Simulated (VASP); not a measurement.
# BaZnBO3F: NMR shieldings, part 2 of 3

What are the shielding tensors of BaZnBO3F? The cell has space group P-6. The start is a cell from a database of measured crystal structures.

VASP 6.6.1, plane waves and PAW; the level of theory is named at each step.

So far. Step 2 (Ground state): The cell has a gap of 3.63 eV on this mesh and a pressure of -3.7 GPa, which holds the misfit of the given cell and coordinates with this functional, and any error of cutoff, mesh and data sets. Spin-orbit coupling is left out, which can shift or reorder these edges. Forces of up to 0.39 eV/Å remain in these settings, with PBE data sets under LDA.

## (3) Shielding tensors

This step: chemical shifts by linear response (GIPAW), LDA; plane waves and PAW (Ba_sv_GW, Zn, F, O, B) (VASP 6.6.1).

LCHIMAG computes the induced currents by linear response. It needs tightly converged orbitals and a cutoff well above the default; LEFG adds the field gradients at no cost.

Input file INCAR:

```
SYSTEM = BaZnBO3F
PREC = Accurate
ENCUT = 560
EDIFF = 1E-09
NELM = 100
ISMEAR = 0
SIGMA = 0.01
LREAL = .FALSE.
ALGO = Normal
GGA = CA
NBANDS = 32
LWAVE = .FALSE.
LCHARG = .FALSE.
KPAR = 4
LCHIMAG = .TRUE.
LEFG = .TRUE.
DQ = 0.001
ICHIBARE = 1
LNMR_SYM_RED = .TRUE.
```

Input file POSCAR:

```
BaZnBO3F
1.0
    5.0657900000      0.0000000000      0.0000000000
   -2.5328950000      4.3871028302      0.0000000000
    0.0000000000      0.0000000000      4.2799900000
Ba Zn F O B
1 1 1 3 1
Direct
    0.0000000000      0.0000000000      0.0000000000
    0.3333333333      0.6666666667      0.5000000000
    0.3333333333      0.6666666667      0.0000000000
    0.3862000000      0.3130000000      0.5000000000
    0.9268000000      0.6138000000      0.5000000000
    0.6870000000      0.0732000000      0.5000000000
    0.6666666667      0.3333333333      0.5000000000
```

Input file KPOINTS:

```
Automatic mesh
0
Gamma
5 5 5
0 0 0
```

PAW data sets: Ba_sv_GW, Zn, F, O and B (LDA family, release 64).

Started as:

```sh
$ mpirun -np 4 vasp_std
```

Log:

```text
[banner, memory and clock lines left out]
running    4 mpi-ranks, on    1 nodes
 distrk:  each k-point on    1 cores,    4 groups
 distr:  one band on    1 cores,    1 groups

 POSCAR found type information on POSCAR BaZnF O B
 POSCAR found :  5 types and       7 ions
 LDA part: xc-table for (Slater(with rela. corr.)+CA(PZ))
 , standard interpolation
 POSCAR, INCAR and KPOINTS ok, starting setup
 FFT: planning ... GRIDC
 FFT: planning ... GRID_SOFT
 FFT: planning ... GRID
 WAVECAR not read
 entering main loop
       N       E                     dE             d eps       ncg     rms          rms(c)
DAV:   1     0.624838776625E+03    0.62484E+03   -0.23786E+04   960   0.182E+03
DAV:   2     0.262009452344E+02   -0.59864E+03   -0.57954E+03  1280   0.445E+02
DAV:   3    -0.560139215806E+02   -0.82215E+02   -0.79354E+02  1288   0.191E+02
DAV:   4    -0.593487074927E+02   -0.33348E+01   -0.33160E+01  1296   0.431E+01
DAV:   5    -0.594580199643E+02   -0.10931E+00   -0.10929E+00  1336   0.743E+00    0.185E+01
DAV:   6    -0.524158015457E+02    0.70422E+01   -0.20055E+01  1448   0.647E+01    0.116E+01
DAV:   7    -0.526101000073E+02   -0.19430E+00   -0.72069E+00  1136   0.159E+01    0.104E+01
DAV:   8    -0.524853232247E+02    0.12478E+00   -0.63910E-01  1304   0.104E+01    0.963E+00
DAV:   9    -0.524467107499E+02    0.38612E-01   -0.12748E-01  1360   0.844E+00    0.379E+00
DAV:  10    -0.524434224620E+02    0.32883E-02   -0.44310E-02  1360   0.473E+00    0.165E+00
DAV:  11    -0.524443534075E+02   -0.93095E-03   -0.13760E-02  1320   0.860E-01    0.148E+00
DAV:  12    -0.524439543012E+02    0.39911E-03   -0.44285E-03  1312   0.108E+00    0.474E-01
DAV:  13    -0.524439304212E+02    0.23880E-04   -0.55983E-04  1280   0.183E-01    0.212E-01
DAV:  14    -0.524439392441E+02   -0.88229E-05   -0.66641E-05  1232   0.152E-01    0.594E-02
DAV:  15    -0.524439364664E+02    0.27777E-05   -0.24132E-05  1344   0.168E-01    0.666E-02
DAV:  16    -0.524439370541E+02   -0.58766E-06   -0.57080E-06  1240   0.170E-02    0.780E-03
DAV:  17    -0.524439368646E+02    0.18946E-06   -0.91617E-07  1472   0.198E-02    0.267E-03
DAV:  18    -0.524439368756E+02   -0.10938E-07   -0.21466E-07  1336   0.520E-03    0.122E-03
DAV:  19    -0.524439368776E+02   -0.20282E-08   -0.21100E-08  1392   0.131E-03    0.443E-04
DAV:  20    -0.524439368768E+02    0.82218E-09   -0.65792E-09  1264   0.108E-03
ion   1
     0.0000000     0.0000000     0.0000000     0.3967940    -0.0000000     0.0000000
     0.0000600     0.0000000     0.0000000     0.3967940    -0.0000000     0.0000000
     0.0000826     0.0000000     0.0000000     0.3967940    -0.0000000     0.0000000
     0.0001137     0.0000000     0.0000000     0.3967940    -0.0000000     0.0000000
     0.0001566     0.0000000     0.0000000     0.3967940    -0.0000000     0.0000000

     0.0000000     0.0000000     0.0000000   120.7925587    -0.0000000     0.0000001
     0.0000600     0.0000000     0.0000000   120.7599929    -0.0000000     0.0000001
     0.0000826     0.0000000     0.0000000   120.7433144    -0.0000000     0.0000001
     0.0001137     0.0000000     0.0000000   120.7171645    -0.0000000     0.0000001
     0.0001566     0.0000000     0.0000000   120.6763443    -0.0000000     0.0000001

ion   2
     0.0000000    -0.0000000     0.0000000     3.9309142     0.0000000     0.0000000
     0.0000468    -0.0000000     0.0000000     3.9309142     0.0000000     0.0000000
     0.0000645    -0.0000000     0.0000000     3.9309141     0.0000000     0.0000000
     0.0000888    -0.0000000     0.0000000     3.9309140     0.0000000     0.0000000
     0.0001223    -0.0000000     0.0000000     3.9309137     0.0000000     0.0000000

     0.0000000    -0.0000000     0.0000000   -58.6336774     0.0000000     0.0000000
     0.0000468    -0.0000000     0.0000000   -58.6312216     0.0000000     0.0000000
     0.0000645    -0.0000000     0.0000000   -58.6297632     0.0000000     0.0000000
     0.0000888    -0.0000000     0.0000000   -58.6273502     0.0000000     0.0000000
     0.0001223    -0.0000000     0.0000000   -58.6233771     0.0000000     0.0000000

ion   3
     0.0000000    -0.0000000     0.0000000    -9.2704487     0.0000000     0.0000000
     0.0000310    -0.0000000     0.0000000    -9.2704486     0.0000000     0.0000000
     0.0000427    -0.0000000     0.0000000    -9.2704485     0.0000000     0.0000000
     0.0000588    -0.0000000     0.0000000    -9.2704484     0.0000000     0.0000000
     0.0000810    -0.0000000     0.0000000    -9.2704481     0.0000000     0.0000000

     0.0000000    -0.0000000     0.0000000   -38.0501862     0.0000000     0.0000000
     0.0000310    -0.0000000     0.0000000   -38.0501715     0.0000000     0.0000000
     0.0000427    -0.0000000     0.0000000   -38.0501619     0.0000000     0.0000000
     0.0000588    -0.0000000     0.0000000   -38.0501454     0.0000000     0.0000000
     0.0000810    -0.0000000     0.0000000   -38.0501179     0.0000000     0.0000000

ion   4
     0.0000000     7.6075368     0.0000000    -0.3010036    -0.0000000    -8.3237045
     0.0000293     7.6075367     0.0000000    -0.3010037    -0.0000000    -8.3237044
     0.0000403     7.6075366     0.0000000    -0.3010037    -0.0000000    -8.3237043
     0.0000555     7.6075366     0.0000000    -0.3010037    -0.0000000    -8.3237041
     0.0000765     7.6075364     0.0000000    -0.3010037    -0.0000000    -8.3237039

     0.0000000    22.6256523     0.0000000     4.9901456    -0.0000000   -32.9172299
     0.0000293    22.6256467     0.0000000     4.9901436    -0.0000000   -32.9172207
     0.0000403    22.6256430     0.0000000     4.9901423    -0.0000000   -32.9172145
     0.0000555    22.6256366     0.0000000     4.9901400    -0.0000000   -32.9172040
     0.0000765    22.6256258     0.0000000     4.9901362    -0.0000000   -32.9171863

ion   5
     0.0000000   -11.0123079     0.0000000    -0.3010036    -0.0000000    -2.4264679
     0.0000293   -11.0123078     0.0000000    -0.3010037    -0.0000000    -2.4264679
     0.0000403   -11.0123077     0.0000000    -0.3010037    -0.0000000    -2.4264678
     0.0000555   -11.0123075     0.0000000    -0.3010037    -0.0000000    -2.4264678
     0.0000765   -11.0123072     0.0000000    -0.3010037    -0.0000000    -2.4264678

     0.0000000   -39.8199835     0.0000000     4.9901456    -0.0000000    -3.1357747
     0.0000293   -39.8199727     0.0000000     4.9901436    -0.0000000    -3.1357745
     0.0000403   -39.8199655     0.0000000     4.9901423    -0.0000000    -3.1357743
     0.0000555   -39.8199532     0.0000000     4.9901400    -0.0000000    -3.1357740
     0.0000765   -39.8199325     0.0000000     4.9901362    -0.0000000    -3.1357735

ion   6
[...]
N       E                     dE             d eps       ncg     rms
RMM:   1    -0.155179239691E+03   -0.15518E+03   -0.18534E+02  4036   0.762E+01
RMM:   2    -0.161190947937E+03   -0.60117E+01   -0.32445E+01  4701   0.207E+01
RMM:   3    -0.161994590762E+03   -0.80364E+00   -0.23155E+00  4673   0.563E+00
RMM:   4    -0.162070043356E+03   -0.75453E-01   -0.25569E-01  4803   0.179E+00
RMM:   5    -0.162078206332E+03   -0.81630E-02   -0.19401E-02  4701   0.537E-01
RMM:   6    -0.162078912078E+03   -0.70575E-03   -0.27139E-03  4861   0.188E-01
RMM:   7    -0.162078999403E+03   -0.87325E-04   -0.23462E-04  4708   0.564E-02
RMM:   8    -0.162079008021E+03   -0.86185E-05   -0.32798E-05  4874   0.208E-02
RMM:   9    -0.162079009298E+03   -0.12763E-05   -0.39873E-06  4706   0.681E-03
RMM:  10    -0.162079009459E+03   -0.16087E-06   -0.60010E-07  4444   0.265E-03
RMM:  11    -0.162079009487E+03   -0.28070E-07   -0.94121E-08  3553   0.973E-04
RMM:  12    -0.162079009491E+03   -0.42739E-08   -0.16462E-08  2977   0.412E-04
RMM:  13    -0.162079009492E+03   -0.77620E-09   -0.25803E-09  2450   0.176E-04
BDIR= 3  IDIR= 1  IQ=  1
DAV:   1    -0.560874111063E+03   -0.56087E+03   -0.44600E-02  2944   0.116E+00
DAV:   2    -0.560874413892E+03   -0.30283E-03   -0.30283E-03  3224   0.402E-01
DAV:   3    -0.560874422238E+03   -0.83455E-05   -0.83455E-05  3624   0.604E-02
DAV:   4    -0.560874422391E+03   -0.15368E-06   -0.15366E-06  3432   0.749E-03
DAV:   5    -0.560874422395E+03   -0.37295E-08   -0.37292E-08  3560   0.108E-03
DAV:   6    -0.560874422395E+03   -0.64801E-11   -0.31367E-10  2080   0.127E-04
       N       E                     dE             d eps       ncg     rms
RMM:   1    -0.155169191090E+03   -0.15517E+03   -0.18527E+02  4036   0.762E+01
RMM:   2    -0.161187399466E+03   -0.60182E+01   -0.32459E+01  4702   0.207E+01
RMM:   3    -0.161992606439E+03   -0.80521E+00   -0.23254E+00  4675   0.563E+00
RMM:   4    -0.162067682173E+03   -0.75076E-01   -0.25363E-01  4804   0.179E+00
RMM:   5    -0.162075776566E+03   -0.80944E-02   -0.19418E-02  4708   0.537E-01
RMM:   6    -0.162076479021E+03   -0.70246E-03   -0.26975E-03  4866   0.187E-01
RMM:   7    -0.162076566220E+03   -0.87198E-04   -0.23601E-04  4714   0.567E-02
RMM:   8    -0.162076574908E+03   -0.86880E-05   -0.33087E-05  4876   0.209E-02
RMM:   9    -0.162076576192E+03   -0.12848E-05   -0.40028E-06  4711   0.684E-03
RMM:  10    -0.162076576354E+03   -0.16191E-06   -0.60414E-07  4452   0.266E-03
RMM:  11    -0.162076576382E+03   -0.28170E-07   -0.94404E-08  3559   0.976E-04
RMM:  12    -0.162076576387E+03   -0.42697E-08   -0.16294E-08  2982   0.413E-04
RMM:  13    -0.162076576387E+03   -0.79353E-09   -0.26707E-09  2462   0.181E-04
BDIR= 3  IDIR= 2  IQ= -1
DAV:   1    -0.560874393836E+03   -0.56087E+03   -0.44638E-02  2904   0.116E+00
DAV:   2    -0.560874697225E+03   -0.30339E-03   -0.30339E-03  3200   0.402E-01
DAV:   3    -0.560874705450E+03   -0.82248E-05   -0.82248E-05  3544   0.601E-02
DAV:   4    -0.560874705608E+03   -0.15796E-06   -0.15792E-06  3472   0.764E-03
DAV:   5    -0.560874705612E+03   -0.37547E-08   -0.38207E-08  3512   0.110E-03
DAV:   6    -0.560874705612E+03   -0.12460E-09   -0.33979E-10  2096   0.129E-04
       N       E                     dE             d eps       ncg     rms
RMM:   1    -0.155144403558E+03   -0.15514E+03   -0.18506E+02  4017   0.762E+01
RMM:   2    -0.161165036062E+03   -0.60206E+01   -0.32363E+01  4690   0.208E+01
RMM:   3    -0.161986190674E+03   -0.82115E+00   -0.24011E+00  4678   0.567E+00
RMM:   4    -0.162059993591E+03   -0.73803E-01   -0.24038E-01  4784   0.177E+00
RMM:   5    -0.162068034867E+03   -0.80413E-02   -0.20182E-02  4715   0.540E-01
RMM:   6    -0.162068766157E+03   -0.73129E-03   -0.27128E-03  4844   0.187E-01
RMM:   7    -0.162068854192E+03   -0.88035E-04   -0.24068E-04  4737   0.565E-02
RMM:   8    -0.162068862598E+03   -0.84058E-05   -0.29729E-05  4845   0.203E-02
RMM:   9    -0.162068863848E+03   -0.12501E-05   -0.39848E-06  4727   0.690E-03
RMM:  10    -0.162068864012E+03   -0.16382E-06   -0.60769E-07  4481   0.269E-03
RMM:  11    -0.162068864040E+03   -0.28016E-07   -0.93181E-08  3589   0.956E-04
RMM:  12    -0.162068864044E+03   -0.41518E-08   -0.15673E-08  2962   0.401E-04
RMM:  13    -0.162068864045E+03   -0.75238E-09   -0.25132E-09  2425   0.176E-04
BDIR= 3  IDIR= 2  IQ=  0
DAV:   1    -0.560873516886E+03   -0.56087E+03   -0.11283E-09  1928   0.619E-04
DAV:   2    -0.560873516886E+03    0.11369E-10   -0.31260E-10  1800   0.146E-04
       N       E                     dE             d eps       ncg     rms
RMM:   1    -0.155156874727E+03   -0.15516E+03   -0.18512E+02  4015   0.762E+01
RMM:   2    -0.161176162074E+03   -0.60193E+01   -0.32359E+01  4688   0.208E+01
RMM:   3    -0.161996317910E+03   -0.82016E+00   -0.23952E+00  4677   0.566E+00
RMM:   4    -0.162070112016E+03   -0.73794E-01   -0.24062E-01  4782   0.177E+00
RMM:   5    -0.162078179850E+03   -0.80678E-02   -0.20259E-02  4711   0.540E-01
RMM:   6    -0.162078911759E+03   -0.73191E-03   -0.27032E-03  4839   0.187E-01
RMM:   7    -0.162078999637E+03   -0.87877E-04   -0.24077E-04  4734   0.567E-02
RMM:   8    -0.162079008031E+03   -0.83943E-05   -0.29680E-05  4839   0.204E-02
RMM:   9    -0.162079009278E+03   -0.12472E-05   -0.39715E-06  4728   0.690E-03
RMM:  10    -0.162079009441E+03   -0.16301E-06   -0.60481E-07  4475   0.269E-03
RMM:  11    -0.162079009469E+03   -0.27918E-07   -0.92753E-08  3587   0.956E-04
RMM:  12    -0.162079009474E+03   -0.41330E-08   -0.15616E-08  2959   0.401E-04
RMM:  13    -0.162079009474E+03   -0.75232E-09   -0.24993E-09  2424   0.176E-04
BDIR= 3  IDIR= 2  IQ=  1
DAV:   1    -0.560872017079E+03   -0.56087E+03   -0.44646E-02  2904   0.116E+00
DAV:   2    -0.560872320453E+03   -0.30337E-03   -0.30337E-03  3216   0.402E-01
DAV:   3    -0.560872328682E+03   -0.82289E-05   -0.82289E-05  3552   0.600E-02
DAV:   4    -0.560872328838E+03   -0.15628E-06   -0.15632E-06  3464   0.761E-03
DAV:   5    -0.560872328842E+03   -0.38522E-08   -0.38459E-08  3520   0.111E-03
DAV:   6    -0.560872328842E+03   -0.92882E-10   -0.33953E-10  2096   0.128E-04
       N       E                     dE             d eps       ncg     rms
RMM:   1    -0.155166722944E+03   -0.15517E+03   -0.18516E+02  4014   0.762E+01
RMM:   2    -0.161184575698E+03   -0.60179E+01   -0.32343E+01  4688   0.208E+01
RMM:   3    -0.162005405406E+03   -0.82083E+00   -0.23979E+00  4678   0.567E+00
RMM:   4    -0.162079173371E+03   -0.73768E-01   -0.24004E-01  4782   0.177E+00
RMM:   5    -0.162087217656E+03   -0.80443E-02   -0.20195E-02  4716   0.540E-01
RMM:   6    -0.162087946067E+03   -0.72841E-03   -0.26894E-03  4841   0.186E-01
RMM:   7    -0.162088033483E+03   -0.87416E-04   -0.23964E-04  4739   0.566E-02
RMM:   8    -0.162088041824E+03   -0.83408E-05   -0.29419E-05  4840   0.204E-02
RMM:   9    -0.162088043073E+03   -0.12490E-05   -0.39816E-06  4732   0.692E-03
RMM:  10    -0.162088043237E+03   -0.16382E-06   -0.60692E-07  4473   0.270E-03
RMM:  11    -0.162088043265E+03   -0.28080E-07   -0.92878E-08  3595   0.960E-04
RMM:  12    -0.162088043269E+03   -0.41532E-08   -0.15702E-08  2976   0.403E-04
RMM:  13    -0.162088043270E+03   -0.75281E-09   -0.24863E-09  2419   0.175E-04
       N       E                     dE             d eps       ncg     rms
RLQ:   1    -0.543143062882E+01   -0.54314E+01   -0.30116E+01  2586   0.594E+01
RLQ:   2    -0.608183639040E+01   -0.65041E+00   -0.30902E+00  4204   0.879E+00
RLQ:   3    -0.626102978120E+01   -0.17919E+00   -0.46525E-01  4543   0.186E+00
RLQ:   4    -0.627351450267E+01   -0.12485E-01   -0.41636E-02  4765   0.551E-01
RLQ:   5    -0.627499419229E+01   -0.14797E-02   -0.22972E-03  4636   0.126E-01
RLQ:   6    -0.627507195815E+01   -0.77766E-04   -0.25360E-04  4842   0.409E-02
RLQ:   7    -0.627507948902E+01   -0.75309E-05   -0.15664E-05  4600   0.104E-02
RLQ:   8    -0.627508002939E+01   -0.54037E-06   -0.20865E-06  4612   0.347E-03
RLQ:   9    -0.627508009276E+01   -0.63364E-07   -0.18800E-07  4084   0.102E-03
RLQ:  10    -0.627508009878E+01   -0.60212E-08   -0.23933E-08  3602   0.357E-04
RLQ:  11    -0.627508009957E+01   -0.79120E-09   -0.25707E-09  2602   0.136E-04
```

Elapsed: 28 min, on 4 MPI ranks of AMD EPYC 7R43, shared host; peak memory 3.9 GiB.

[end of part 2 of 3]

[Lines on the potential files, build, host, timing and source positions are cut from VASP's logs without a mark.]

[Logs are printed without paths, hosts, clocks, repeated set-up lines and the standing remarks that a program may print on its own settings, such as how far it seeks lower states.]

[Hosts, paths, dates, database ids (printed as entryN), source tags and the programs' standing remarks are cut or masked in the printed files.]
